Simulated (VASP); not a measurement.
# BaC2 (I4/mmm) in VASP: further runs

The runs below take BaC2 through G0W0 quasiparticle levels, with PBE, LDA.

All numbers are computed with VASP 6.6.1; they aren't measurements. Logs are shortened: lines on timing, memory, paths and dates and some standing lists are left out, and cuts for length are marked.

### Step 1. The crystal as given

It takes space group I4/mmm (No. 139, tetragonal). Conventional cell: a = 4.407 Å, b = 4.407 Å, c = 7.269 Å, α = 90.00°, β = 90.00°, γ = 90.00°. Around Ba (site symmetry 4/mmm) lie 10 C at 3.00 to 3.18 Å. C (site symmetry 4mm) is surrounded by 1 C at 1.26 Å.

The cell comes from a database or a generator and needn't be the stable form of this composition.

### Step 2. G0W0 quasiparticle levels, PBE

POSCAR

```
BaC2
1.0
   -2.2035210000      2.2035210000      3.6344930000
    2.2035210000     -2.2035210000      3.6344930000
    2.2035210000      2.2035210000     -3.6344930000
Ba C
1 2
Direct
    0.0000000000      0.0000000000      0.0000000000
    0.4129920000      0.4129920000      0.0000000000
    0.5870080000      0.5870080000      0.0000000000
```

INCAR.step1

```
ALGO     = Normal         # electronic algorithm
EDIFF    = 1E-8           # SCF threshold, eV
ENCUT    = 450            # plane-wave cutoff, eV
GGA      = PE             # functional
ISMEAR   = 0              # smearing method
LASPH    = True           # aspherical terms in the spheres
LCHARG   = False          # write CHGCAR
LREAL    = False          # projectors in reciprocal space
LWAVE    = True           # write WAVECAR
NELM     = 60             # most SCF steps
PREC     = Accurate       # precision mode
SIGMA    = 0.01           # smearing width, eV
```

INCAR.step2

```
ALGO     = Exact          # electronic algorithm
EDIFF    = 1E-8           # SCF threshold, eV
ENCUT    = 450            # plane-wave cutoff, eV
GGA      = PE             # functional
ISMEAR   = 0              # smearing method
ISTART   = 1            
LASPH    = True           # aspherical terms in the spheres
LCHARG   = False          # write CHGCAR
LOPTICS  = True           # frequency-dependent dielectric function
LREAL    = False          # projectors in reciprocal space
LWAVE    = True           # write WAVECAR
NBANDS   = 40             # bands
NELM     = 1              # most SCF steps
PREC     = Accurate       # precision mode
SIGMA    = 0.01           # smearing width, eV
```

INCAR.step3

```
ALGO     = EVGW0          # electronic algorithm
EDIFF    = 1E-8           # SCF threshold, eV
ENCUT    = 450            # plane-wave cutoff, eV
ENCUTGW  = 120            # cutoff of the response function
GGA      = PE             # functional
ISMEAR   = 0              # smearing method
ISTART   = 1            
LASPH    = True           # aspherical terms in the spheres
LCHARG   = False          # write CHGCAR
LREAL    = False          # projectors in reciprocal space
LWAVE    = False          # write WAVECAR
NBANDS   = 40             # bands
NBANDSGW = 17           
NELMGW   = 1            
NOMEGA   = 50             # frequency points
PREC     = Accurate       # precision mode
PRECFOCK = Fast         
SIGMA    = 0.01           # smearing width, eV
```

KPOINTS

```
k-points
0
Gamma
  4 4 4
```

Potentials or basis: VASP PAW PBE potentials, release 64 (Ba_sv_GW, C_GW).

Run with:

```sh
> cat potpaw_PBE.64/Ba_sv_GW/POTCAR potpaw_PBE.64/C_GW/POTCAR > POTCAR
> cp INCAR.step1 INCAR
> mpirun -np 1 vasp_std > vasp.out
> cp INCAR.step2 INCAR
> mpirun -np 1 vasp_std > vasp.out
> cp INCAR.step3 INCAR
> mpirun -np 1 vasp_std > vasp.out
```

OUTCAR:

```text
EDIFF = 1E-8
   ENCUT = 450
   ENCUTGW = 120
   GGA = PE
   ISMEAR = 0
   ISTART = 1
   LASPH = True
   LREAL = False
   NELMGW = 1
   PREC = Accurate
   PRECFOCK = Fast

 ion  position               nearest neighbor table
   1  0.000  0.000  0.000-
   2  0.413  0.413  0.000-   3 1.26
   3  0.587  0.587  0.000-   2 1.26

  LATTYP: Found a body centered tetragonal cell.
 ALAT       =     4.4070420000
 C/A-ratio  =     1.6494024790

  Lattice vectors:

 A1 = (  -2.2035210000,   2.2035210000,   3.6344930000)
 A2 = (   2.2035210000,  -2.2035210000,   3.6344930000)
 A3 = (   2.2035210000,   2.2035210000,  -3.6344930000)

Analysis of symmetry for initial positions (statically):
=====================================================================
 Subroutine PRICEL returns:
 Original cell was already a primitive cell.

 Routine SETGRP: Setting up the symmetry group for a
 body centered tetragonal supercell.

 Subroutine GETGRP returns: Found 16 space group operations
 (whereof 16 operations were pure point group operations)
 out of a pool of 16 trial point group operations.

The static configuration has the point symmetry D_4h.

Analysis of symmetry for dynamics (positions and initial velocities):
=====================================================================
 Subroutine PRICEL returns:
 Original cell was already a primitive cell.

 Routine SETGRP: Setting up the symmetry group for a
 body centered tetragonal supercell.

 Subroutine GETGRP returns: Found 16 space group operations
 (whereof 16 operations were pure point group operations)
 out of a pool of 16 trial point group operations.

The dynamic configuration has the point symmetry D_4h.

 Subroutine INISYM returns: Found 16 space group operations
 (whereof 16 operations are pure point group operations),
 and found     1 'primitive' translations

----------------------------------------------------------------------------------------

                                     Primitive cell

  volume of cell :      70.5892

  direct lattice vectors                    reciprocal lattice vectors
    -2.203521000  2.203521000  3.634493000     0.000000000  0.226909569  0.137570770
     2.203521000 -2.203521000  3.634493000     0.226909569  0.000000000  0.137570770
     2.203521000  2.203521000 -3.634493000     0.226909569  0.226909569  0.000000000

  length of vectors
     4.787541014  4.787541014  4.787541014     0.265355741  0.265355741  0.320898590

  position of ions in fractional coordinates (direct lattice)
     0.000000000  0.000000000  0.000000000
     0.412992000  0.412992000  0.000000000
     0.587008000  0.587008000  0.000000000

  ion indices of the primitive-cell ions
   primitive index   ion index
                 1           1
                 2           2
                 3           3

----------------------------------------------------------------------------------------

 KPOINTS: k-points

Automatic generation of k-mesh.
 Grid dimensions read from file:
 generate k-points for:    4    4    4

 Generating k-lattice:

  Cartesian coordinates                     Fractional coordinates (reciprocal lattice)
     0.000000000  0.056727392  0.034392692     0.250000000  0.000000000 -0.000000000
     0.056727392  0.000000000  0.034392692     0.000000000  0.250000000 -0.000000000
     0.056727392  0.056727392  0.000000000     0.000000000  0.000000000  0.250000000

  Length of vectors
     0.066338935  0.066338935  0.080224647

  Shift w.r.t. Gamma in fractional coordinates (k-lattice)
     0.000000000  0.000000000  0.000000000

 Subroutine IBZKPT returns following result:
 ===========================================

 Found     13 irreducible k-points:

 Following reciprocal coordinates:
            Coordinates               Weight
  0.000000  0.000000  0.000000      1.000000
  0.250000  0.000000  0.000000      8.000000
  0.500000  0.000000  0.000000      4.000000
  0.250000  0.250000  0.000000      8.000000
  0.500000  0.250000  0.000000     16.000000
 -0.250000  0.250000  0.000000      4.000000
  0.500000  0.500000  0.000000      2.000000
  0.250000  0.250000  0.250000      2.000000
 -0.250000  0.250000  0.250000      4.000000
  0.500000  0.500000  0.250000      4.000000
 -0.250000  0.500000  0.250000      8.000000
 -0.250000 -0.250000  0.250000      2.000000
  0.500000  0.500000  0.500000      1.000000
   k-points           NKPTS =     13   k-points in BZ     NKDIM =     64   number of bands    NBANDS=     40
   number of dos      NEDOS =    301   number of ions     NIONS =      3
   total plane-waves  NPLWV =  46656
   dimension x,y,z NGX =    36 NGY =   36 NGZ =   36
   dimension x,y,z NGXF=    72 NGYF=   72 NGZF=   72
   ions per type =               1   2
   NGX,Y,Z   is equivalent  to a cutoff of  12.50, 12.50, 12.50 a.u.
   NGXF,Y,Z  is equivalent  to a cutoff of  25.00, 25.00, 25.00 a.u.
 SYSTEM =  unknown system
   PREC   = accura    normal or accurate (medium, high low for compatibility)
   ISTART =      1    job   : 0-new  1-cont  2-samecut
   ICHARG =      0    charge: 1-file 2-atom 10-const
   ISPIN  =      1    spin polarized calculation?
   LNONCOLLINEAR =      F non collinear calculations
   LSORBIT =      F    spin-orbit coupling
   LASPH  =      T    aspherical Exc in radial PAW
   ENCUT  =  450.0 eV  33.07 Ry    5.75 a.u.   8.28  8.28  8.28*2*pi/ulx,y,z
   NELM   =     60;   NELMIN=  2; NELMDL=  0     # of ELM steps
   EDIFF  = 0.1E-07   stopping-criterion for ELM
   LREAL  =      F    real-space projection
   EDIFFG = 0.1E-06   stopping-criterion for IOM
   NSW    =      0    number of steps for IOM
   IBRION =     -1    ionic relax: 0-MD 1-quasi-New 2-CG
   NFREE  =      0    steps in history (QN), initial steepest desc. (CG)
   ISIF   =      0    stress and relaxation
   ISYM   =      3    0-nonsym 1-usesym 2-fastsym
   POTIM  = 0.5000    time-step for ionic-motion
   TEBEG  =    0.0;   TEEND  =   0.0 temperature during run
   PSTRESS=    0.0 pullay stress
   NELECT =      18.0000    total number of electrons
   NUPDOWN=      -1.0000    fix difference up-down
   EMIN   =  10.00;   EMAX   =-10.00  energy-range for DOS
   EFERMI =   0.00;   METHOD = LEGACY
   ISMEAR =     0;   SIGMA  =   0.01  broadening in eV -4-tet -1-fermi 0-gaus
   EFERMI_NEDOS =   21; number of points for ismear=-14 and -15
   IALGO  =     38    algorithm
   IMIX   =      4    mixing-type and parameters
     AMIX     =   0.40;   BMIX     =  1.00
     AMIX_MAG =   1.60;   BMIX_MAG =  1.00
  volume/ion in A,a.u.               =      23.53       158.79
  Fermi-wavevector in a.u.,A,eV,Ry     =   1.038133  1.961787 14.663268  1.077720
  Thomas-Fermi vector in A             =   2.172603
   LORBIT       =      0    0 simple, 1 ext, 2 COOP (PROOUT), +10 PAW based schemes
   GGA     = PE    functional components
   LHFCALC =     T    Hartree Fock is set to
   PRECFOCK=fast      Normal, Fast or Accurate (Low or Medium for compatibility)
   ENCUT4O =  -1.0   cutoff for four orbital integrals eV
   NKREDX  =     1    reduce k-point grid by
   NKREDY  =     1    reduce k-point grid by
   NKREDZ  =     1    reduce k-point grid by
   AEXX    =    1.0000 exact exchange contribution
   HFSCREEN=    0.0000 screening length (either q_TF or 0.3 A-1)
   HFSCREENC=   0.0000 screening length for correlation (either q_TF or 0.3 A-1)
   ENCUTFOCK=  -1.0 apply spherical cutoff to Coloumb kernel
   IVDW    =     0    specifies the selected vdW correction
   LEPSILON=     F    determine dielectric tensor
   LRPA    =     F    only Hartree local field effects (RPA)
   LRPAFORCE           =     F    calculate RPA forces
   ENCUTGW             = 120.0    cutoff for response function in eV
   ENCUTGWSOFT         =  96.0    soft cutoff for Coulomb kernel in GW response function in eV
   ENCUTLF             =  -1.0    cutoff for local field effects
   NELMGW              =     1    number of iterations in solving QP/BSE equation
   NELMHF              =     1    number of iterations in the inner HF iteration
   NKREDLFX            =     1    NKREDLFY  =   1   NKREDLFZ  =   1
 non-spin polarized calculation
 Gauss-broadening in eV      SIGMA  =   0.01
  energy-cutoff  :      450.00
  volume of cell :       70.59
 maximum number of plane-waves:      1557
 NGX is ok and might be reduce to    36
  NGX = 20; NGY = 20; NGZ = 20
   NGX = 17   NGY = 17   NGZ = 17
 maximum number of plane-waves:       216

 QP shifts <psi_nk| G(iteration)W_0 |psi_nk>: iteration 1
 for sc-GW calculations column KS-energies equals QP-energies in previous step
 and V_xc(KS)=  KS-energies - (<T + V_ion + V_H > + <T+V_H+V_ion>^1  + <V_x>^1)

 k-point   1 :       0.0000    0.0000    0.0000
  band No.  KS-energies  QP-energies   sigma(KS)   V_xc(KS)     V^pw_x(r,r')   Z            occupation Imag(sigma)

      1     -24.1688     -24.9491     -16.3497     -15.1602     -24.3955       0.6560       2.0000       1.2979
      2     -10.2088     -11.1768     -17.0113     -15.6371     -24.5125       0.7044       2.0000       1.6711
      3      -9.2605     -10.5973     -15.6211     -13.9077     -18.9895       0.7802       2.0000       0.2244
      4      -9.2605     -10.5973     -15.6211     -13.9077     -18.9895       0.7802       2.0000       0.2244
      5      -9.1778     -10.5234     -15.6080     -13.8909     -18.9937       0.7836       2.0000       0.2283
      6      -0.7322      -1.1661     -14.0928     -13.4756     -18.2666       0.7030       2.0000       0.2644
[... 9 lines left out ...]
     16       9.9837      11.7339      -9.1835     -11.4195      -6.1704       0.7828       0.0000      -0.1953
     17      11.3445      13.6721      -9.9739     -13.1396      -5.8822       0.7353       0.0000      -0.3500

 k-point   2 :       0.2500    0.0000    0.0000
  band No.  KS-energies  QP-energies   sigma(KS)   V_xc(KS)     V^pw_x(r,r')   Z            occupation Imag(sigma)

      1     -24.1524     -24.9301     -16.3581     -15.1781     -24.4027       0.6591       2.0000       1.2919
      2     -10.5886     -11.6747     -16.3240     -14.7917     -22.9249       0.7088       2.0000       1.3685
      3      -9.2501     -10.5907     -15.6250     -13.9124     -18.9768       0.7828       2.0000       0.2192
      4      -9.2279     -10.5813     -15.5687     -13.8410     -18.9679       0.7834       2.0000       0.2373
      5      -8.9194     -10.1194     -16.3012     -14.7559     -20.6084       0.7766       2.0000       0.5187
      6      -1.2588      -1.7946     -13.4714     -12.7118     -17.6965       0.7053       2.0000       0.3100
[... 9 lines left out ...]
     16      10.1283      12.6952      -8.7566     -12.0896      -4.9976       0.7701       0.0000      -0.2381
     17      10.2539      12.3559      -8.7525     -11.4610      -5.2422       0.7761       0.0000      -0.2306

 k-point   3 :       0.5000    0.0000    0.0000
  band No.  KS-energies  QP-energies   sigma(KS)   V_xc(KS)     V^pw_x(r,r')   Z            occupation Imag(sigma)
[... 190 lines left out ...]
      1     -24.1555     -24.9328     -16.3589     -15.1758     -24.4016       0.6569       2.0000       1.2969
      2     -10.2822     -11.2886     -16.7508     -15.3256     -23.9166       0.7061       2.0000       1.5646
      3      -9.3052     -10.6491     -15.5771     -13.8532     -18.9595       0.7796       2.0000       0.2328
      4      -9.3052     -10.6491     -15.5771     -13.8532     -18.9595       0.7796       2.0000       0.2328
      5      -9.2425     -10.5603     -15.7685     -14.0652     -19.5801       0.7737       2.0000       0.3669
      6      -1.4666      -2.0193     -13.4592     -12.6736     -17.7744       0.7037       2.0000       0.3318
[... 9 lines left out ...]
     16      10.1927      12.4911      -9.0613     -12.0579      -5.4178       0.7670       0.0000      -0.2487
     17      10.1927      12.4911      -9.0613     -12.0579      -5.4178       0.7670       0.0000      -0.2487

 k-point  13 :       0.5000    0.5000    0.5000
  band No.  KS-energies  QP-energies   sigma(KS)   V_xc(KS)     V^pw_x(r,r')   Z            occupation Imag(sigma)

      1     -24.1423     -24.9174     -16.3672     -15.1915     -24.4082       0.6593       2.0000       1.2969
      2     -10.1672     -11.1257     -17.0947     -15.7295     -24.5966       0.7021       2.0000       1.6515
      3      -9.5736     -10.9588     -15.2038     -13.4038     -18.8219       0.7695       2.0000       0.3369
      4      -9.3494     -10.7020     -15.5352     -13.8003     -18.9331       0.7796       2.0000       0.2421
      5      -9.3494     -10.7020     -15.5352     -13.8003     -18.9331       0.7796       2.0000       0.2421
      6      -1.1213      -1.6581     -13.8626     -13.1073     -18.0000       0.7108       2.0000       0.2823
[... 9 lines left out ...]
     16       9.4218      11.5125      -8.3079     -10.9543      -4.9668       0.7900       0.0000      -0.1928
     17      10.0711      12.1514      -6.9587      -9.5882      -3.0884       0.7911       0.0000      -0.2460
```

It took 3.5 min on 1 thread of AMD EPYC 9R45 (Zen 5), shared host; peak memory 0.87 GiB.

What came out:

| Quantity | Value |
| --- | --- |
| Band gap on the k mesh, mean-field level | 1.67 eV, indirect (least direct gap 2.34 eV) |
| Quasiparticle gap | 3.19 eV |
| Least direct quasiparticle gap | 3.97 eV |

Caveat: the k mesh is coarse (spacing up to 0.50 Å⁻¹), so the values aren't converged; bands, screening cutoff and mesh are small and nothing is extrapolated, so the quasiparticle values aren't converged; spin-orbit coupling is left out, which moves the levels of the heavy elements. A k mesh can miss the band edges.

(Continued in part 2 of 2.)
